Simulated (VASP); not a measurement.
LaP in VASP 6.6.1, single-point calculation

INCAR

```
METAGGA = R2SCAN
SIGMA = 0.02
ENCUT = 520
NELM = 120
LREAL = .FALSE.
ISIF = 2
LCHARG = .FALSE.
IBRION = -1
NBANDS = 15
LWAVE = .FALSE.
BMIX = 0.5
LASPH = .TRUE.
ISMEAR = -1
NSW = 0
PREC = Single
ALGO = Normal
EDIFF = 1E-7
```

KPOINTS

```
KPOINTS created by Atomic Simulation Environment
0
Gamma
8 8 8
0 0 0
```

POSCAR

```
La P
 1.0000000000000000
     0.0000000000000000    3.0374387733512340    3.0374387733512340
     3.0374387733512340    0.0000000000000000    3.0374387733512340
     3.0374387733512340    3.0374387733512340   -0.0000000000000000
 La  P
   1   1
Cartesian
 -0.0000000000000000 -0.0000000000000000 -0.0000000000000000
  3.0374387733512340  3.0374387733512340  3.0374387733512340
```

The recommended PBE PAW datasets give the neutral cell 16 valence electrons.

Command

```
mpirun -np 1 vasp_std
```

OSZICAR

```
N       E                     dE             d eps       ncg     rms          rms(c)
DAV:   1     0.103313840805E+03    0.10331E+03   -0.59723E+03   870   0.143E+03
DAV:   2    -0.305105151589E+02   -0.13382E+03   -0.12042E+03  1076   0.207E+02
DAV:   3    -0.458936294107E+02   -0.15383E+02   -0.14666E+02  1297   0.110E+02
DAV:   4    -0.466078011987E+02   -0.71417E+00   -0.71153E+00  1564   0.196E+01
DAV:   5    -0.466315176934E+02   -0.23716E-01   -0.23710E-01  1204   0.305E+00    0.474E+00
DAV:   6    -0.423138620183E+02    0.43177E+01   -0.19556E+00  1380   0.900E+00    0.352E+00
DAV:   7    -0.423648438243E+02   -0.50982E-01   -0.41664E-01  1538   0.412E+00    0.196E+00
DAV:   8    -0.423911143584E+02   -0.26271E-01   -0.25151E-01  1481   0.365E+00    0.593E-01
DAV:   9    -0.423769295214E+02    0.14185E-01   -0.56518E-02  1444   0.152E+00    0.261E-01
DAV:  10    -0.423757853137E+02    0.11442E-02   -0.11548E-02  1554   0.768E-01    0.121E-01
DAV:  11    -0.423759807560E+02   -0.19544E-03   -0.68390E-04  1506   0.205E-01    0.577E-02
DAV:  12    -0.423759781681E+02    0.25879E-05   -0.15156E-04  1363   0.133E-01    0.348E-02
DAV:  13    -0.423759726287E+02    0.55394E-05   -0.20651E-04  1618   0.980E-02    0.737E-03
DAV:  14    -0.423759740303E+02   -0.14016E-05   -0.15765E-05  1415   0.235E-02    0.428E-03
DAV:  15    -0.423759736475E+02    0.38281E-06   -0.12229E-06  1416   0.102E-02    0.102E-03
DAV:  16    -0.423759733863E+02    0.26118E-06   -0.11486E-07   944   0.318E-03    0.610E-04
DAV:  17    -0.423759734665E+02   -0.80180E-07   -0.27595E-08   540   0.252E-03
   1 F= -.42375973E+02 E0= -.42375922E+02  d E =-.102708E-03
```

From OUTCAR

```
k-points           NKPTS =     29   k-points in BZ     NKDIM =     29   number of bands    NBANDS=     15

   NELECT =      16.0000    total number of electrons

   dimension x,y,z NGX =    32 NGY =   32 NGZ =   32
   dimension x,y,z NGXF=    32 NGYF=   32 NGZF=   32

  energy-cutoff  :      520.00
  volume of cell :       56.05
      direct lattice vectors                 reciprocal lattice vectors
     0.000000000  3.037438773  3.037438773    -0.164612372  0.164612372  0.164612372
     3.037438773  0.000000000  3.037438773     0.164612372 -0.164612372  0.164612372
     3.037438773  3.037438773  0.000000000     0.164612372  0.164612372 -0.164612372

 k-points in reciprocal lattice and weights: KPOINTS created by Atomic Simulation Env
   0.00000000  0.00000000  0.00000000       0.002
   0.12500000  0.00000000  0.00000000       0.016
   0.25000000  0.00000000  0.00000000       0.016
   0.37500000  0.00000000  0.00000000       0.016
   0.50000000  0.00000000  0.00000000       0.008
   0.12500000  0.12500000  0.00000000       0.012
   0.25000000  0.12500000  0.00000000       0.047
   0.37500000  0.12500000  0.00000000       0.047
   ...

 E-fermi :   6.3436

 k-point     1 :       0.0000    0.0000    0.0000
  band No.  band energies     occupation
      1     -26.7480      2.00000
      2      -9.8324      2.00000
      3      -9.8324      2.00000
      4      -9.8324      2.00000
      5      -3.3170      2.00000
      6       6.2875      1.88581
      7       6.2875      1.88581
      8       6.2875      1.88573
      9       8.2634      0.00000
     10       8.2634      0.00000
     11       8.2634      0.00000
     12       9.0479      0.00000
     13       9.0479      0.00000
     14       9.2579      0.00000
     15       9.8184      0.00000

 k-point     2 :       0.1250    0.0000    0.0000
  band No.  band energies     occupation
      1     -26.7414      2.00000
      2      -9.9371      2.00000
      3      -9.8389      2.00000
      4      -9.8389      2.00000
      5      -3.1170      2.00000
      6       5.6341      2.00000
      7       5.8563      2.00000
      8       5.8563      2.00000
      9       8.2956      0.00000
     10       8.4786      0.00000
     11       8.4787      0.00000
     12       9.3515      0.00000
     13       9.3515      0.00000
     14       9.4379      0.00000
     15       9.8204      0.00000

 k-point     3 :       0.2500    0.0000    0.0000
  band No.  band energies     occupation
      1     -26.7254      2.00000
      2     -10.1728      2.00000
      3      -9.8546      2.00000
      4      -9.8546      2.00000
      5      -2.6272      2.00000
      6       4.4788      2.00000
      7       5.1599      2.00000
      8       5.1599      2.00000
      9       8.4638      0.00000
     10       8.9529      0.00000
     11       8.9529      0.00000
     12       9.5857      0.00000
     13       9.5857      0.00000
     14       9.6483      0.00000
     15       9.8251      0.00000

 ...

  Total       -0.1031822     -0.1031822     -0.1031822      0.0000000      0.0000000      0.0000000
  in kB       -2.9495982     -2.9495982     -2.9495982      0.0000000      0.0000000      0.0000000
  external PRESSURE =      -2.9495982 kB  Pullay stress =       0.0000000 kB

 POSITION                                       TOTAL-FORCE (eV/Angst)
 -----------------------------------------------------------------------------------
      0.00000      0.00000      0.00000         0.000000     -0.000000     -0.000000
      3.03744      3.03744      3.03744        -0.000000      0.000000      0.000000
 -----------------------------------------------------------------------------------
    total drift:                               -0.000000     -0.000000      0.000000

  FREE ENERGIE OF THE ION-ELECTRON SYSTEM (eV)
  ---------------------------------------------------
  free  energy   TOTEN  =       -42.3759734665 eV

  energy  without entropy=      -42.3758707588  energy(sigma->0) =      -42.37592211
```

It converged. Results: gap between bands v and c on the k mesh 0.11 eV; least direct gap on the k mesh 0.37 eV; pressure -0.3 GPa. Band v is the last that the valence electrons fill when counted band by band, and c is the next.

On sound settings r²SCAN gives a gap of 0.11 eV on its mesh and a pressure of -0.3 GPa for the intended cell.

The run took about 65 s on one core of a shared host (Intel Xeon Platinum 8488C) and held 0.15 GiB at most.
